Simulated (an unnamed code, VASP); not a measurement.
# K2Sb4S7 (C2/c) in two plane-wave programs, part 2 of 2

Aim: how closely do two programs agree when they are given the same cell, functional and k mesh? The structure shown is the start of the unnamed-code relaxation below; VASP solves that cell, so the two are compared at the walk's first step.

VASP 6.6.1 and the unnamed code.

So far: The starting structure; the unnamed code: relaxation, PBEsol.

### 3. VASP: single point, PBEsol, start cell

Level of this step: PBEsol; plane waves and PAW (K_sv, Sb, S) (VASP).

The same cell, functional, mesh and smearing now go to VASP, with its own data sets.

Lines of VASP's logs that name or quote its potential files are left out.

Contents of INCAR:

```
SYSTEM = K2Sb4S7
PREC = Accurate
ENCUT = 400
EDIFF = 1E-06
NELM = 120
ISMEAR = -1
SIGMA = 0.01
LREAL = .FALSE.
ALGO = Normal
GGA = PS
NBANDS = 100
LORBIT = 11
LWAVE = .FALSE.
LCHARG = .FALSE.
ISIF = 2
LASPH = .TRUE.
GGA_COMPAT = .FALSE.
EFERMI = MIDGAP
KPAR = 4
```

Contents of POSCAR:

```
K2Sb4S7
1.0
    5.2510530000     -4.0406330000      0.0000000000
    5.2510530000      4.0406330000      0.0000000000
   -1.2815260000      0.0000000000     17.7666880000
K Sb S
4 8 14
Direct
    0.7854789530      0.5512010564      0.7046190038
    0.4487989436      0.2145210470      0.7953809962
    0.2145210470      0.4487989436      0.2953809962
    0.5512010564      0.7854789530      0.2046190038
    0.3632150336      0.3061289285      0.5333170144
    0.3061289285      0.3632150336      0.0333170144
    0.6367849664      0.6938710715      0.4666829856
    0.6938710715      0.6367849664      0.9666829856
    0.8810960622      0.1394360302      0.1189200261
    0.8605639698      0.1189039378      0.3810799739
    0.1189039378      0.8605639698      0.8810799739
    0.1394360302      0.8810960622      0.6189200261
    0.4876700989      0.7353379767      0.8438660036
    0.4762520616      0.9747949880      0.6273699972
    0.5123299011      0.2646620233      0.1561339964
    0.7353379767      0.4876700989      0.3438660036
    0.0017859826      0.9982140174      0.2500000000
    0.9982140174      0.0017859826      0.7500000000
    0.9747949880      0.4762520616      0.1273699972
    0.5237479384      0.0252050120      0.3726300028
    0.0252050120      0.5237479384      0.8726300028
    0.6811568993      0.2706420122      0.9609930112
    0.2706420122      0.6811568993      0.4609930112
    0.3188431007      0.7293579878      0.0390069888
    0.2646620233      0.5123299011      0.6561339964
    0.7293579878      0.3188431007      0.5390069888
```

Contents of KPOINTS:

```
Automatic mesh
0
Gamma
4 4 2
0 0 0
```

PAW data sets: K_sv, Sb and S (PBE family, release 64).

Launch:

```
> mpirun -np 4 vasp_std
```

Numbers of over 12 decimals in the logs are rounded to 6 here.

What it wrote:

```text
[banner, memory and clock lines left out]
running    4 mpi-ranks, on    1 nodes
 distrk:  each k-point on    1 cores,    4 groups
 distr:  one band on    1 cores,    1 groups

 POSCAR found type information on POSCAR K SbS
 POSCAR found :  3 types and      26 ions
|                                                                             |
|               ----> ADVICE to this user running VASP <----                  |
|                                                                             |
|     You have a (more or less) 'large supercell' and for larger cells it     |
|     might be more efficient to use real-space projection operators.         |
|     Therefore, try LREAL= Auto in the INCAR file.                           |
|     Mind: For very accurate calculation, you might also keep the            |
|     reciprocal projection scheme (i.e. LREAL=.FALSE.).                      |
|                                                                             |

|                                                                             |
|               ----> ADVICE to this user running VASP <----                  |
|                                                                             |
|     You enforced a specific xc type in the INCAR file but a different       |
|     [... a line on the potential file left out ...]
|     I HOPE YOU KNOW WHAT YOU ARE DOING!                                     |
|                                                                             |

 LDA part: xc-table for (Slater+PW92), standard interpolation
 POSCAR, INCAR and KPOINTS ok, starting setup
 FFT: planning ... GRIDC
 FFT: planning ... GRID_SOFT
 FFT: planning ... GRID
 WAVECAR not read
 entering main loop
       N       E                     dE             d eps       ncg     rms          rms(c)
DAV:   1     0.959604917365E+03    0.95960E+03   -0.55424E+04  2800   0.110E+03
DAV:   2    -0.881766093889E+01   -0.96842E+03   -0.93209E+03  3384   0.258E+02
DAV:   3    -0.118867736002E+03   -0.11005E+03   -0.10848E+03  3584   0.849E+01
DAV:   4    -0.122422132732E+03   -0.35544E+01   -0.35254E+01  3408   0.167E+01
DAV:   5    -0.122694403760E+03   -0.27227E+00   -0.27200E+00  5240   0.364E+00    0.204E+01
DAV:   6    -0.116644693814E+03    0.60497E+01   -0.12828E+01  3040   0.914E+00    0.150E+01
DAV:   7    -0.116710036905E+03   -0.65343E-01   -0.45233E+00  3368   0.452E+00    0.586E+00
DAV:   8    -0.116632714174E+03    0.77323E-01   -0.37366E-01  3200   0.167E+00    0.221E+00
DAV:   9    -0.116633447032E+03   -0.73286E-03   -0.77834E-02  3272   0.801E-01    0.470E-01
DAV:  10    -0.116634066350E+03   -0.61932E-03   -0.55593E-03  4184   0.198E-01    0.262E-01
DAV:  11    -0.116635065957E+03   -0.99961E-03   -0.23772E-03  3192   0.128E-01    0.103E-01
DAV:  12    -0.116635118323E+03   -0.52366E-04   -0.24639E-04  3544   0.447E-02    0.515E-02
DAV:  13    -0.116635208636E+03   -0.90313E-04   -0.87709E-05  3320   0.237E-02    0.228E-02
DAV:  14    -0.116635242420E+03   -0.33784E-04   -0.31716E-05  3216   0.154E-02    0.103E-02
DAV:  15    -0.116635248198E+03   -0.57789E-05   -0.86211E-06  3360   0.680E-03    0.514E-03
DAV:  16    -0.116635248819E+03   -0.62063E-06   -0.73216E-07  2024   0.247E-03
   1 F= -.11663525E+03 E0= -.11663525E+03  d E =0.000000E+00
```

OUTCAR, selected parts (step 3):

```text
ion  position               nearest neighbor table
   1  0.785  0.551  0.705-  13 3.24  25 3.28  26 3.30  21 3.30
   2  0.449  0.215  0.795-  25 3.24  13 3.28  22 3.30  14 3.30
   3  0.215  0.449  0.295-  15 3.24  16 3.28  23 3.30  19 3.30
   4  0.551  0.785  0.205-  16 3.24  15 3.28  24 3.30  20 3.30
   5  0.363  0.306  0.533-  26 2.45  25 2.54  14 2.76  23 2.78   7 3.78
   6  0.306  0.363  0.033-  24 2.45  15 2.54  19 2.76  22 2.78   8 3.78
   7  0.637  0.694  0.467-  23 2.45  16 2.54  20 2.76  26 2.78   5 3.78
   8  0.694  0.637  0.967-  22 2.45  13 2.54  21 2.76  24 2.78   6 3.78
   9  0.881  0.139  0.119-  19 2.46  15 2.49  17 2.57  22 3.11
  10  0.861  0.119  0.381-  20 2.46  16 2.49  17 2.57  26 3.11
  11  0.119  0.861  0.881-  21 2.46  13 2.49  18 2.57  24 3.11
  12  0.139  0.881  0.619-  14 2.46  25 2.49  18 2.57  23 3.11
  13  0.488  0.735  0.844-  11 2.49   8 2.54   1 3.24   2 3.28
  14  0.476  0.975  0.627-  12 2.46   5 2.76   2 3.30
  15  0.512  0.265  0.156-   9 2.49   6 2.54   3 3.24   4 3.28
  16  0.735  0.488  0.344-  10 2.49   7 2.54   4 3.24   3 3.28
  17  0.002  0.998  0.250-   9 2.57  10 2.57
  18  0.998  0.002  0.750-  11 2.57  12 2.57
  19  0.975  0.476  0.127-   9 2.46   6 2.76   3 3.30
  20  0.524  0.025  0.373-  10 2.46   7 2.76   4 3.30
  21  0.025  0.524  0.873-  11 2.46   8 2.76   1 3.30
  22  0.681  0.271  0.961-   8 2.45   6 2.78   9 3.11   2 3.30
  23  0.271  0.681  0.461-   7 2.45   5 2.78  12 3.11   3 3.30
  24  0.319  0.729  0.039-   6 2.45   8 2.78  11 3.11   4 3.30
  25  0.265  0.512  0.656-  12 2.49   5 2.54   2 3.24   1 3.28
  26  0.729  0.319  0.539-   5 2.45   7 2.78  10 3.11   1 3.30

  LATTYP: Found a base centered monoclinic cell.
 ALAT       =    10.5021060000
 B/A-ratio  =     0.7694900432
 C/A-ratio  =     1.6961214072
 COS(beta)  =    -0.0719439186

 Subroutine GETGRP returns: Found  4 space group operations
 (whereof  2 operations were pure point group operations)

The static configuration has the point symmetry S_2 .
 The point group associated with its full space group is C_2h.

 Found     14 irreducible k-points:

   k-points           NKPTS =     14   k-points in BZ     NKDIM =     14   number of bands    NBANDS=    100

   dimension x,y,z NGX =    48 NGY =   48 NGZ =  120
   dimension x,y,z NGXF=    96 NGYF=   96 NGZF=  240

   ENCUT  =  400.0 eV  29.40 Ry    5.42 a.u.  10.80 10.80 29.05*2*pi/ulx,y,z

   NELECT =     160.0000    total number of electrons

 k-points in reciprocal lattice and weights: Automatic mesh
   0.00000000  0.00000000  0.00000000       0.031
   0.25000000  0.00000000  0.00000000       0.125
   0.50000000  0.00000000  0.00000000       0.062
   0.25000000  0.25000000  0.00000000       0.062
   0.50000000  0.25000000  0.00000000       0.125
  -0.25000000  0.25000000  0.00000000       0.062
   0.50000000  0.50000000  0.00000000       0.031
   0.00000000  0.00000000  0.50000000       0.031
   0.25000000  0.00000000  0.50000000       0.125
[...]
-0.25000000  0.25000000  0.50000000       0.062
   0.50000000  0.50000000  0.50000000       0.031

 average (electrostatic) potential at core
       1 -33.6305       2 -33.6305       3 -33.6305       4 -33.6305       5 -89.7411
       6 -89.7411       7 -89.7411       8 -89.7411       9 -89.6988      10 -89.6988
      11 -89.6988      12 -89.6988      13 -88.1381      14 -87.8284      15 -88.1381
      16 -88.1381      17 -87.7439      18 -87.7439      19 -87.8284      20 -87.8284
      21 -87.8284      22 -87.8802      23 -87.8802      24 -87.8802      25 -88.1381
      26 -87.8802

 E-fermi :   3.4202

 k-point     1 :       0.0000    0.0000    0.0000
  band No.  band energies     occupation
    ...
     76       2.2312      2.00000
     77       2.2881      2.00000
     78       2.2903      2.00000
     79       2.3648      2.00000
     80       2.6876      2.00000
     81       4.9316      0.00000
     82       5.1426      0.00000
     83       5.2097      0.00000
     84       5.2542      0.00000
     85       5.4315      0.00000
    ...

 k-point     2 :       0.2500    0.0000    0.0000
  band No.  band energies     occupation
    ...
     76       2.1264      2.00000
     77       2.2650      2.00000
     78       2.3727      2.00000
     79       2.4407      2.00000
     80       2.6315      2.00000
     81       4.6794      0.00000
     82       5.0259      0.00000
     83       5.0574      0.00000
     84       5.1810      0.00000
     85       5.4223      0.00000
    ...

 k-point     3 :       0.5000    0.0000    0.0000
  band No.  band energies     occupation
    ...
     76       2.1507      2.00000
     77       2.2140      2.00000
     78       2.3601      2.00000
     79       2.5408      2.00000
     80       2.6108      2.00000
     81       4.3928      0.00000
     82       4.7465      0.00000
     83       4.7815      0.00000
     84       5.1028      0.00000
     85       5.1963      0.00000
    ...

  Total       -8.3340087     -8.7106965     -8.9433137      0.0000000      0.0000000      0.5178305
  in kB      -17.7105583    -18.5110557    -19.0053891      0.0000000      0.0000000      1.1004390
  external PRESSURE =     -18.4090010 kB  Pullay stress =       0.0000000 kB

  energy-cutoff  :      400.00
  volume of cell :      753.93
      direct lattice vectors                 reciprocal lattice vectors
     5.251053000 -4.040633000  0.000000000     0.095218997 -0.123742988  0.006868226
     5.251053000  4.040633000  0.000000000     0.095218997  0.123742988  0.006868226
    -1.281526000  0.000000000 17.766688000     0.000000000  0.000000000  0.056285111

 POSITION                                       TOTAL-FORCE (eV/Angst)
 -----------------------------------------------------------------------------------
      6.11599     -0.94663     12.51875         0.034242      0.004887     -0.005497
      2.46383     -0.94663     14.13129        -0.034242      0.004887      0.005497
      3.10459      0.94663      5.24794        -0.034242     -0.004887      0.005497
      6.75675      0.94663      3.63540         0.034242     -0.004887     -0.005497
      2.83130     -0.23066      9.47528         0.116335     -0.038716      0.064678
      3.47206      0.23066      0.59193         0.116335      0.038716      0.064678
      6.38928      0.23066      8.29141        -0.116335      0.038716     -0.064678
      5.74852     -0.23066     17.17476        -0.116335     -0.038716     -0.064678
      5.20647     -2.99678      2.11282         0.049512      0.121700      0.045986
      4.65487     -2.99678      6.77053        -0.049512      0.121700     -0.045986
      4.01411      2.99678     15.65387        -0.049512     -0.121700     -0.045986
      4.56571      2.99678     10.99616         0.049512     -0.121700      0.045986
      5.34064      1.00074     14.99270        -0.063030      0.011865      0.085945
      6.81553      2.01443     11.14629        -0.043607      0.081577     -0.076966
      3.87994     -1.00074      2.77398         0.063030     -0.011865     -0.085945
      5.98141     -1.00074      6.10936        -0.063030     -0.011865      0.085945
      4.93067      4.02620      4.44167         0.000000      0.132260      0.000000
      4.28991     -4.02620     13.32502        -0.000000     -0.132260      0.000000
      7.45630     -2.01443      2.26294        -0.043607     -0.081577     -0.076966
      2.40505     -2.01443      6.62040         0.043607     -0.081577      0.076966
      1.76428      2.01443     15.50374         0.043607      0.081577      0.076966
      3.76641     -1.65874     17.07366         0.063907      0.086696      0.086496
      4.40717      1.65874      8.19032         0.063907     -0.086696      0.086496
      5.45417      1.65874      0.69302        -0.063907     -0.086696     -0.086496
      3.23917      1.00074     11.65733         0.063030      0.011865     -0.085945
      4.81341     -1.65874      9.57637        -0.063907      0.086696     -0.086496
 -----------------------------------------------------------------------------------
    total drift:                                0.000000      0.000000     -0.000000

  FREE ENERGIE OF THE ION-ELECTRON SYSTEM (eV)
  ---------------------------------------------------
  free  energy   TOTEN  =      -116.6352488190 eV

  energy  without entropy=     -116.6352488190  energy(sigma->0) =     -116.63524882

 total charge
# of ion       s       p       d       tot
------------------------------------------
    1        1.955   5.562   0.023   7.541
    2        1.955   5.562   0.023   7.541
    3        1.955   5.562   0.023   7.541
    4        1.955   5.562   0.023   7.541
    5        1.268   0.952   0.068   2.288
    6        1.268   0.952   0.068   2.288
    7        1.268   0.952   0.068   2.288
    8        1.268   0.952   0.068   2.288
    9        1.253   0.991   0.065   2.309
   10        1.253   0.991   0.065   2.309
   11        1.253   0.991   0.065   2.309
   12        1.253   0.991   0.065   2.309
   13        1.349   2.329   0.000   3.678
   14        1.350   2.310   0.000   3.661
   15        1.349   2.329   0.000   3.678
   16        1.349   2.329   0.000   3.678
   17        1.345   2.313   0.000   3.659
   18        1.345   2.313   0.000   3.659
   19        1.350   2.310   0.000   3.661
   20        1.350   2.310   0.000   3.661
   21        1.350   2.310   0.000   3.661
   22        1.351   2.313   0.000   3.664
   23        1.351   2.313   0.000   3.664
   24        1.351   2.313   0.000   3.664
   25        1.349   2.329   0.000   3.678
   26        1.351   2.313   0.000   3.664
--------------------------------------------------
tot         36.795  62.458   0.627  99.880

[... 3 further parts left out ...]
```

The run ends at a pressure of -1.84 GPa, with forces up to 0.14 eV/Å.

### 4. Differences

Known differences besides the potentials themselves: the data sets hold 240 valence electrons in the unnamed code (on its default PAW (the set named soft_2) files) and 160 in VASP; the cutoff is 420 eV in the unnamed code and 400 eV in VASP; the unnamed code makes its cores anew for this functional, VASP keeps those of its PBE data sets. Total energies have different zeros and are not compared.

Forces on 7 of the 26 atoms, those with the largest forces and the largest differences (eV/Å; atoms numbered as in POSCAR):

| atom | unnamed code x, y, z | VASP x, y, z |
| --- | --- | --- |
| Sb6 | 0.148, 0.049, 0.097 | 0.116, 0.039, 0.065 |
| Sb7 | -0.148, 0.049, -0.097 | -0.116, 0.039, -0.065 |
| Sb8 | -0.148, -0.049, -0.097 | -0.116, -0.039, -0.065 |
| Sb9 | 0.061, 0.165, 0.084 | 0.050, 0.122, 0.046 |
| Sb10 | -0.061, 0.165, -0.084 | -0.050, 0.122, -0.046 |
| Sb11 | -0.061, -0.165, -0.084 | -0.050, -0.122, -0.046 |
| Sb12 | 0.061, -0.165, 0.084 | 0.050, -0.122, 0.046 |

The forces differ by 21 meV/Å r.m.s., which is 29.9 % of the r.m.s. force of 0.069 eV/Å (both taken over all components).

### 5. What came out

```
r.m.s. force difference (single point, PBEsol, start cell) : 21 meV/Å
```

What this shows: The r.m.s. force difference is 21 meV/Å (single point, PBEsol, start cell), beyond the 12 meV/Å picked in this series as the mark of a large difference. The data sets hold unlike numbers of valence electrons (240 in the unnamed code and 160 in VASP), so part of the differences may come from the potentials. What causes the difference of the single point, PBEsol, start cell pair stays open here. Such differences can come from data sets, numerical settings and the points named under the comparisons, not from the functional's error against experiment.

[Lines on the potential files, build, host, timing and source positions are cut from VASP's logs without a mark.]

[Logs are printed without paths, hosts, clocks, repeated set-up lines and the standing remarks that a program may print on its own settings, such as how far it seeks lower states.]

[Hosts, paths, dates, database ids (printed as entryN), source tags and the programs' standing remarks are cut or masked in the printed files.]

[VASP runs that did not converge can be left out without a line of their own.]
